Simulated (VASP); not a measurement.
# TiRh (P4/mmm) in VASP: notebook, part 2 of 2

VASP 6.6.1. Earlier steps stand in the parts before.

## Step 3: Single point, PBEsol (equal xx and yy strain of -2 %)

INCAR

```
SYSTEM = TiRh
ALGO     = Normal         ! electronic algorithm
EDIFF    = 1E-7           ! SCF threshold, eV
ENCUT    = 520            ! plane-wave cutoff, eV
GGA      = PS             ! functional
ISIF     = 2              ! what is computed and relaxed
ISMEAR   = -1             ! smearing method
LASPH    = .TRUE.         ! aspherical terms in the spheres
LCHARG   = .FALSE.        ! write CHGCAR
LREAL    = .FALSE.        ! projectors in reciprocal space
LWAVE    = .FALSE.        ! write WAVECAR
NBANDS   = 20             ! bands
NELM     = 80             ! most SCF steps
PREC     = Accurate       ! precision mode
SIGMA    = 0.05           ! smearing width, eV
```

KPOINTS

```
k-points
0
G
  11 11 10
  0 0 0
```

POSCAR

```
TiRh
1.0
    2.9282400000      0.0000000000      0.0000000000
    0.0000000000      2.9282400000      0.0000000000
    0.0000000000      0.0000000000      3.3500000000
Ti Rh
1 1
Direct
    0.5000000000      0.5000000000      0.5000000000
    0.0000000000      0.0000000000      0.0000000000
```

Potentials or basis: VASP PAW PBE potentials, release 64 (Ti_sv, Rh_pv).

Run with:

```sh
$ cat potpaw_PBE.64/Ti_sv/POTCAR potpaw_PBE.64/Rh_pv/POTCAR > POTCAR
$ mpirun -np 1 vasp_std > vasp.out
```

OUTCAR:

```text
SYSTEM = TiRh
   EDIFF = 1E-7
   ENCUT = 520
   GGA = PS
   ISIF = 2
   ISMEAR = -1
   LASPH = .TRUE.
   LREAL = .FALSE.
   NELM = 80
   PREC = Accurate

 ion  position               nearest neighbor table
   1  0.500  0.500  0.500-   2 2.66   2 2.66   2 2.66   2 2.66   2 2.66   2 2.66   2 2.66   2 2.66

   2  0.000  0.000  0.000-   1 2.66   1 2.66   1 2.66   1 2.66   1 2.66   1 2.66   1 2.66   1 2.66

  LATTYP: Found a simple tetragonal cell.
 ALAT       =     2.9282400000
 C/A-ratio  =     1.1440319100

  Lattice vectors:

 A1 = (   2.9282400000,   0.0000000000,   0.0000000000)
 A2 = (   0.0000000000,   2.9282400000,   0.0000000000)
 A3 = (   0.0000000000,   0.0000000000,   3.3500000000)

Analysis of symmetry for initial positions (statically):
=====================================================================
 Subroutine PRICEL returns:
 Original cell was already a primitive cell.

 Routine SETGRP: Setting up the symmetry group for a
 simple tetragonal supercell.

 Subroutine GETGRP returns: Found 16 space group operations
 (whereof 16 operations were pure point group operations)
 out of a pool of 16 trial point group operations.

[... 155 lines left out ...]
  ---------------------------------------------------
  ext. energy  EPLUGINS =         0.00000000
  ---------------------------------------------------
  free energy    TOTEN  =       -17.97917513 eV

  energy without entropy =      -17.96180533  energy(sigma->0) =      -17.97049023

 E-fermi :  11.1318     XC(G=0): -13.2626

 val. band max:       11.1240327696   @ k =   0.2727   0.0000   0.1000
 cond. band min:      11.1373839569   @ k =   0.4545   0.4545   0.3000
 fundamental gap:      0.0133511873
 Fermi energy:        11.1317719615

 k-point     1 :       0.0000    0.0000    0.0000
  band No.  band energies     occupation
      1     -46.0188      2.00000
      2     -35.6499      2.00000
      3     -35.5915      2.00000
      4     -35.5915      2.00000
      5     -22.3095      2.00000
      6     -22.1782      2.00000
[... 541 lines left out ...]
     19      18.6947      0.00000
     20      19.7509      0.00000

 [... further k-points ...]
[... 5 lines left out ...]
  --------------------------------------------------------------------------------------
  -------------------------------------------------------------------------------------
  Total        0.1208300      0.1208300      0.3056035      0.0000000      0.0000000     -0.0000000
  in kB        6.7394909      6.7394909     17.0455392      0.0000000      0.0000000     -0.0000000
  external PRESSURE =      10.1748403 kB  Pullay stress =       0.0000000 kB

 VOLUME and BASIS-vectors are now :
 -----------------------------------------------------------------------------
  energy-cutoff  :      520.00
  volume of cell :       28.72
      direct lattice vectors                 reciprocal lattice vectors
     2.928240000  0.000000000  0.000000000     0.341502063  0.000000000  0.000000000
     0.000000000  2.928240000  0.000000000     0.000000000  0.341502063  0.000000000
     0.000000000  0.000000000  3.350000000     0.000000000  0.000000000  0.298507463

 POSITION                                       TOTAL-FORCE (eV/Angst)
 -----------------------------------------------------------------------------------
      1.46412      1.46412      1.67500         0.000000      0.000000      0.000000
      0.00000      0.00000      0.00000         0.000000      0.000000      0.000000
 -----------------------------------------------------------------------------------
    total drift:                                0.000000      0.000000     -0.000000

  FREE ENERGIE OF THE ION-ELECTRON SYSTEM (eV)
  ---------------------------------------------------
  free  energy   TOTEN  =       -17.9791751308 eV

  energy  without entropy=      -17.9618053307  energy(sigma->0) =      -17.97049023
```

OSZICAR:

```text
N       E                     dE             d eps       ncg     rms          rms(c)
DAV:   1     0.300802835285E+03    0.30080E+03   -0.15004E+04  5040   0.161E+03
DAV:   2    -0.949814573992E+00   -0.30175E+03   -0.29320E+03  5264   0.477E+02
DAV:   3    -0.195751210157E+02   -0.18625E+02   -0.18339E+02  8472   0.110E+02
DAV:   4    -0.202011726036E+02   -0.62605E+00   -0.62426E+00  6032   0.157E+01
DAV:   5    -0.202185146831E+02   -0.17342E-01   -0.17341E-01  6468   0.222E+00    0.133E+01
DAV:   6    -0.186621799378E+02    0.15563E+01   -0.92139E+00  5236   0.300E+01    0.898E+00
DAV:   7    -0.182590578666E+02    0.40312E+00   -0.88856E+00  5372   0.208E+01    0.419E+00
DAV:   8    -0.179742330808E+02    0.28482E+00   -0.10979E+00  5904   0.875E+00    0.133E+00
DAV:   9    -0.179801148324E+02   -0.58818E-02   -0.49918E-02  5836   0.182E+00    0.571E-01
DAV:  10    -0.179791125913E+02    0.10022E-02   -0.15099E-02  6088   0.993E-01    0.108E-01
DAV:  11    -0.179792774509E+02   -0.16486E-03   -0.48580E-04  5900   0.214E-01    0.781E-02
DAV:  12    -0.179791779904E+02    0.99461E-04   -0.26774E-04  5716   0.106E-01    0.241E-02
DAV:  13    -0.179791748444E+02    0.31460E-05   -0.18077E-05  5532   0.340E-02    0.710E-03
DAV:  14    -0.179791750283E+02   -0.18386E-06   -0.14592E-06  5484   0.103E-02    0.252E-03
DAV:  15    -0.179791752290E+02   -0.20073E-06   -0.28945E-07  5088   0.513E-03    0.150E-03
DAV:  16    -0.179791751308E+02    0.98187E-07   -0.64509E-08  2888   0.277E-03
   1 F= -.17979175E+02 E0= -.17970490E+02  d E =-.173698E-01
```

stdout:

```text
POSCAR found type information on POSCAR TiRh
 POSCAR found :  2 types and       2 ions
 scaLAPACK will be used
 -----------------------------------------------------------------------------
|                                                                             |
|                                                                             |
|     You enforced a specific xc type in the INCAR file but a different       |
|     I HOPE YOU KNOW WHAT YOU ARE DOING!                                     |
|                                                                             |
 -----------------------------------------------------------------------------

 LDA part: xc-table for (Slater+PW92), standard interpolation
 POSCAR, INCAR and KPOINTS ok, starting setup
 FFT: planning ... GRIDC
 FFT: planning ... GRID_SOFT
 FFT: planning ... GRID
 WAVECAR not read
 entering main loop
```

Wall time 41 s (1 thread of Intel Xeon Platinum 8375C at 2.90GHz (Ice Lake), shared host); peak memory 0.2 GiB.

What came out:

| Item | Value |
| --- | --- |
| Free energy | -17.9792 eV |
| Pressure | 1.0 GPa |

Stress tensor (GPa, compression positive):
```
0.67 0.00 0.00
0.00 0.67 0.00
0.00 0.00 1.70
```

Levels at points of the mesh, in eV from the Fermi level:
| k point | band 9 | band 10 | band 11 | band 12 | band 13 | band 14 | band 15 | band 16 | band 17 | band 18 |
| --- | --- | --- | --- | --- | --- | --- | --- | --- | --- | --- |
| (0.00, 0.00, 0.00) | -5.47 | -5.30 | -2.52 | -2.52 | -1.69 | 0.26 | 1.34 | 2.70 | 2.83 | 2.83 |
| (0.00, 0.00, 0.50) | -4.38 | -3.99 | -2.26 | -2.26 | -1.36 | -1.30 | -0.58 | 0.90 | 0.90 | 2.07 |

Caveat: the cell differs from its parent crystal (equal xx and yy strain of -2 %); the PAW data sets were made with another functional, which shifts forces and pressure a little.

## Step 4: Single point, PBEsol (equal xx and yy strain of -1 %)

INCAR

```
ALGO     = Normal         # electronic algorithm
EDIFF    = 1E-6           # SCF threshold, eV
ENCUT    = 520            # plane-wave cutoff, eV
GGA      = PS             # functional
ISIF     = 2              # what is computed and relaxed
ISMEAR   = -1             # smearing method
LASPH    = True           # aspherical terms in the spheres
LCHARG   = False          # write CHGCAR
LREAL    = False          # projectors in reciprocal space
LWAVE    = False          # write WAVECAR
NBANDS   = 20             # bands
NELM     = 100            # most SCF steps
PREC     = Accurate       # precision mode
SIGMA    = 0.05           # smearing width, eV
```

KPOINTS

```
k-points
0
Gamma
  11 11 10
```

POSCAR

```
TiRh
1.0
    2.9581200000      0.0000000000      0.0000000000
    0.0000000000      2.9581200000      0.0000000000
    0.0000000000      0.0000000000      3.3500000000
Ti Rh
1 1
Direct
    0.5000000000      0.5000000000      0.5000000000
    0.0000000000      0.0000000000      0.0000000000
```

Run with:

```sh
$ cat potpaw_PBE.64/Ti_sv/POTCAR potpaw_PBE.64/Rh_pv/POTCAR > POTCAR
$ mpirun -np 1 vasp_std > vasp.out
```

Run time: 39 s. Hardware: 1 thread of Intel Xeon Platinum 8375C at 2.90GHz (Ice Lake), shared host; peak memory 0.2 GiB.

The run converged. Its results:

| Quantity | Value |
| --- | --- |
| Free energy | -17.9737 eV |
| Pressure | -3.1 GPa |

Stress tensor (GPa, compression positive):
```
-3.77  0.00  0.00
 0.00 -3.77  0.00
 0.00  0.00 -1.79
```

Levels at points of the mesh, in eV from the Fermi level:
```csv
k point,band 10,band 11,band 12,band 13,band 14,band 15,band 16,band 17
"(0.00, 0.00, 0.00)",-5.19,-2.48,-2.48,-1.73,0.29,1.28,2.60,2.72
"(0.00, 0.00, 0.50)",-3.93,-2.26,-2.26,-1.33,-1.31,-0.52,0.82,0.82
```

Caveat: the cell differs from its parent crystal (equal xx and yy strain of -1 %); the PAW data sets were made with another functional, which shifts forces and pressure a little.

## Step 5: Summary

```csv
cell,gap on the mesh (eV),pressure (GPa)
"a = 3.047, b = 3.047, c = 3.416 Å, 2 atoms",none,-15.9
"a = 2.928, b = 2.928, c = 3.350 Å, 2 atoms",none,1.0
"a = 2.958, b = 2.958, c = 3.350 Å, 2 atoms",none,-3.1
```

Alike in all rows: task single point; level PBEsol; potentials or basis VASP PAW PBE potentials, release 64 (Ti_sv, Rh_pv); no spin polarisation; k mesh 11 × 11 × 10; cutoff (eV) 520; smearing fermi-dirac 0.05 eV.

Caveats: the PAW data sets were made with another functional, which shifts forces and pressure a little.

Absolute energies hang on the potentials; compare differences alone.
